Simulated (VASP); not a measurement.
# Ta3Ni7 in VASP: reference runs

Aim: a first look at Ta3Ni7 with PBE, on the cell as given.

All numbers are computed with VASP 6.6.1; they aren't measurements. Logs are shortened: lines on timing, memory, paths and dates and some standing lists are left out, and cuts for length are marked.

## (1) The cell of the first run

The cell holds a slab with vacuum, 10 atoms: a = 3.605 Å, b = 3.605 Å, c = 22.409 Å, α = 90.00°, β = 90.00°, γ = 90.11°.

## (2) Single point, PBE, collinear spin, ferromagnetic start (the (0 0 1) slab of TaNi3, cut from the database cell, not relaxed)

Contents of INCAR:

```
ALGO = Normal
DIPOL = 0.5 0.5 0.500
EDIFF = 1E-7
ENCUT = 520
GGA = PE
IDIPOL = 3
ISIF = 2
ISMEAR = -1
ISPIN = 2
LASPH = True
LCHARG = False
LDIPOL = True
LMAXMIX = 4
LORBIT = 11
LREAL = False
LWAVE = False
MAGMOM = 0 0 0 1 1 1 1 1 1 1
NBANDS = 66
NELM = 120
PREC = Accurate
SIGMA = 0.05
```

Contents of KPOINTS:

```
k-points
0
Gamma
  7 7 1
```

Contents of POSCAR:

```
Ta3Ni7
1.0
    3.6045051634      0.0000000000      0.0000000000
   -0.0067294574      3.6044988816      0.0000000000
    0.0000000000      0.0000000000     22.4090886696
Ta Ni
3 7
Direct
    0.5000000000      0.5000000000      0.3346856318
    0.0000000000      0.0000000000      0.5000000000
    0.5000000000      0.5000000000      0.6653143682
    0.0000000000      0.0000000000      0.3346856318
    0.5000000000      0.0000000000      0.4173428159
    0.0000000000      0.5000000000      0.4173428159
    0.5000000000      0.5000000000      0.5000000000
    0.0000000000      0.5000000000      0.5826571841
    0.5000000000      0.0000000000      0.5826571841
    0.0000000000      0.0000000000      0.6653143682
```

Potentials or basis: VASP PAW PBE potentials, release 64 (Ta_pv, Ni).

Started as:

```bash
$ cat potpaw_PBE.64/Ta_pv/POTCAR potpaw_PBE.64/Ni/POTCAR > POTCAR
$ mpirun -np 1 vasp_std > vasp.out
```

OUTCAR:

```text
EDIFF = 1E-7
   ENCUT = 520
   GGA = PE
   ISIF = 2
   ISMEAR = -1
   ISPIN = 2
   LASPH = True
   LORBIT = 11
   LREAL = False
   NELM = 120
   PREC = Accurate

 ion  position               nearest neighbor table
   1  0.500  0.500  0.335-   4 2.55   4 2.55   4 2.55   4 2.55   6 2.58   6 2.58   5 2.58   5 2.58

   2  0.000  0.000  0.500-   7 2.55   7 2.55   7 2.55   7 2.55   5 2.58   9 2.58   9 2.58   5 2.58
                             6 2.58   6 2.58   8 2.58   8 2.58
   3  0.500  0.500  0.665-  10 2.55  10 2.55  10 2.55  10 2.55   8 2.58   8 2.58   9 2.58   9 2.58

   4  0.000  0.000  0.335-   1 2.55   1 2.55   1 2.55   1 2.55   5 2.58   5 2.58   6 2.58   6 2.58

   5  0.500  0.000  0.417-   6 2.55   6 2.55   6 2.55   6 2.55   2 2.58   4 2.58   2 2.58   4 2.58
                             7 2.58   1 2.58   1 2.58   7 2.58
   6  0.000  0.500  0.417-   5 2.55   5 2.55   5 2.55   5 2.55   1 2.58   7 2.58   7 2.58   1 2.58
                             4 2.58   2 2.58   4 2.58   2 2.58
   7  0.500  0.500  0.500-   2 2.55   2 2.55   2 2.55   2 2.55   8 2.58   6 2.58   8 2.58   6 2.58
                             9 2.58   5 2.58   5 2.58   9 2.58
   8  0.000  0.500  0.583-   9 2.55   9 2.55   9 2.55   9 2.55   3 2.58   7 2.58   3 2.58   7 2.58
                            10 2.58   2 2.58   2 2.58  10 2.58
   9  0.500  0.000  0.583-   8 2.55   8 2.55   8 2.55   8 2.55   2 2.58  10 2.58  10 2.58   2 2.58
                             7 2.58   3 2.58   7 2.58   3 2.58
  10  0.000  0.000  0.665-   3 2.55   3 2.55   3 2.55   3 2.55   9 2.58   9 2.58   8 2.58   8 2.58

  LATTYP: Found a base centered orthorhombic cell.
 ALAT       =     5.0927794197
 B/A-ratio  =     1.0018687034
 C/A-ratio  =     4.4001687139

  Lattice vectors:

 A1 = (   3.6045051634,   0.0000000000,   0.0000000000)
 A2 = (  -0.0067294574,   3.6044988816,   0.0000000000)
 A3 = (   0.0000000000,   0.0000000000,  22.4090886696)

Analysis of symmetry for initial positions (statically):
=====================================================================
 Subroutine PRICEL returns:
 Original cell was already a primitive cell.

 Routine SETGRP: Setting up the symmetry group for a
 base centered orthorhombic supercell.

 Subroutine GETGRP returns: Found  8 space group operations
 (whereof  8 operations were pure point group operations)
 out of a pool of  8 trial point group operations.

The static configuration has the point symmetry D_2h.

Analysis of symmetry for dynamics (positions and initial velocities):
[... 189 lines left out ...]
 Fermi energy:         1.1122957927

 spin component 1

 k-point     1 :       0.0000    0.0000    0.0000
  band No.  band energies     occupation
      1     -34.0535      1.00000
      2     -34.0534      1.00000
      3     -33.8697      1.00000
      4     -33.8697      1.00000
      5     -33.8684      1.00000
      6     -33.8684      1.00000
[... 1045 lines left out ...]
     62       2.6330      0.00000
     63       3.2533      0.00000
 Fermi energy:         1.1122957927

 spin component 2

 k-point     1 :       0.0000    0.0000    0.0000
  band No.  band energies     occupation
      1     -34.0535      1.00000
      2     -34.0534      1.00000
      3     -33.8697      1.00000
      4     -33.8697      1.00000
      5     -33.8684      1.00000
      6     -33.8684      1.00000
[... 1045 lines left out ...]
     62       2.6330      0.00000
     63       3.2533      0.00000
 [bands above 63 left out]

------------------------ aborting loop because EDIFF is reached ----------------------------------------

 vacuum level on the upper side and lower side of the slab       (xc-potential included)        -0.114        -0.114

  FORCE on cell =-STRESS in cart. coord.  units (eV):
  Direction    XX          YY          ZZ          XY          YZ          ZX
  --------------------------------------------------------------------------------------
  -------------------------------------------------------------------------------------
  Total       -2.6421624     -2.6415334      2.8840335      0.1684659      0.0000000      0.0000000
  in kB      -14.5396968    -14.5362353     15.8707022      0.9270603      0.0000000      0.0000000
  external PRESSURE =      -4.4017433 kB  Pullay stress =       0.0000000 kB

 VOLUME and BASIS-vectors are now :
 -----------------------------------------------------------------------------
  energy-cutoff  :      520.00
  volume of cell :      291.15
      direct lattice vectors                 reciprocal lattice vectors
     3.604505163  0.000000000  0.000000000     0.277430592  0.000517952  0.000000000
    -0.006729457  3.604498882  0.000000000     0.000000000  0.277431075  0.000000000
     0.000000000  0.000000000 22.409088670     0.000000000  0.000000000  0.044624751

 POSITION                                       TOTAL-FORCE (eV/Angst)
 -----------------------------------------------------------------------------------
      1.79889      1.80225      7.50000         0.000000     -0.000000     -0.737838
      0.00000      0.00000     11.20454         0.000000      0.000000      0.000000
      1.79889      1.80225     14.90909         0.000000      0.000000      0.737838
      0.00000      0.00000      7.50000        -0.000000      0.000000      0.645868
      1.80225      0.00000      9.35227        -0.000000     -0.000000     -0.300220
     -0.00336      1.80225      9.35227         0.000000      0.000000     -0.300220
      1.79889      1.80225     11.20454         0.000000      0.000000      0.000000
     -0.00336      1.80225     13.05682         0.000000     -0.000000      0.300220
      1.80225      0.00000     13.05682        -0.000000      0.000000      0.300220
      0.00000      0.00000     14.90909         0.000000      0.000000     -0.645868
 -----------------------------------------------------------------------------------
    total drift:                                0.000000      0.000000      0.000000

  FREE ENERGIE OF THE ION-ELECTRON SYSTEM (eV)
  ---------------------------------------------------
  free  energy   TOTEN  =       -72.9791337671 eV

  energy  without entropy=      -72.9410281121  energy(sigma->0) =      -72.96008094

 vacuum level on the upper side and lower side of the slab         5.778         5.778

 total charge

# of ion       s       p       d       tot
------------------------------------------
    1        0.385   6.127   2.223   8.735
    2        0.398   6.217   2.290   8.905
    3        0.385   6.127   2.223   8.735
    4        0.576   0.433   8.352   9.361
    5        0.528   0.561   8.358   9.446
    6        0.528   0.561   8.358   9.446
    7        0.545   0.537   8.396   9.478
    8        0.528   0.561   8.358   9.446
    9        0.528   0.561   8.358   9.446
   10        0.576   0.433   8.352   9.361
--------------------------------------------------
tot          4.975  22.116  65.268  92.358

 magnetization (x)

# of ion       s       p       d       tot
------------------------------------------
    1        0.000  -0.000   0.000   0.000
    2       -0.000   0.000   0.000   0.000
    3        0.000  -0.000   0.000   0.000
    4       -0.000  -0.000   0.000   0.000
    5        0.000  -0.000   0.000   0.000
    6        0.000  -0.000   0.000   0.000
    7        0.000   0.000   0.000   0.000
    8        0.000  -0.000   0.000   0.000
    9        0.000  -0.000   0.000   0.000
   10       -0.000  -0.000   0.000   0.000
--------------------------------------------------
tot          0.000  -0.000   0.000   0.000
```

OSZICAR:

```text
N       E                     dE             d eps       ncg     rms          rms(c)
DAV:   1     0.921750610727E+03    0.92175E+03   -0.49120E+04  4280   0.167E+03
DAV:   2     0.763316570107E+01   -0.91412E+03   -0.88610E+03  4298   0.425E+02
DAV:   3    -0.755554435703E+02   -0.83189E+02   -0.78412E+02  4816   0.158E+02
[... 32 lines left out ...]
DAV:  36    -0.729791275285E+02   -0.40842E-05   -0.61935E-08  2950   0.616E-04    0.215E-04
DAV:  37    -0.729791314351E+02   -0.39066E-05   -0.13149E-07  2908   0.521E-04    0.150E-04
DAV:  38    -0.729791331189E+02   -0.16838E-05   -0.86338E-08  2922   0.331E-04    0.113E-04
DAV:  39    -0.729791336206E+02   -0.50179E-06   -0.51182E-08  2710   0.286E-04    0.966E-05
DAV:  40    -0.729791337362E+02   -0.11558E-06   -0.85566E-09  2742   0.183E-04    0.408E-05
DAV:  41    -0.729791337671E+02   -0.30892E-07   -0.18702E-09  2520   0.103E-04
   1 F= -.72979134E+02 E0= -.72960081E+02  d E =-.381057E-01  mag=     0.0000
```

It took 14 min on 1 thread of Intel Xeon 6975P-C (Granite Rapids), shared host; peak memory 0.74 GiB.

Results:

```yaml
Free_energy: -72.9791 eV
Largest_force: 0.738 eV/Å
Band_gap_on_the_k_mesh: none (metal or under the smearing width)
Net_moment: 0.00 μB per cell
Valence_electrons_inside_the_program's_atomic_spheres: Ta 8.73, 8.90; Ni 9.36, 9.45, 9.48
```

Forces in eV/Å, atoms in the order of the input:
```
Ta   0.000  0.000 -0.738
Ta   0.000  0.000  0.000
Ta   0.000  0.000  0.738
Ni   0.000  0.000  0.646
Ni   0.000  0.000 -0.300
Ni   0.000  0.000 -0.300
Ni   0.000  0.000  0.000
Ni   0.000  0.000  0.300
Ni   0.000  0.000  0.300
Ni   0.000  0.000 -0.646
```
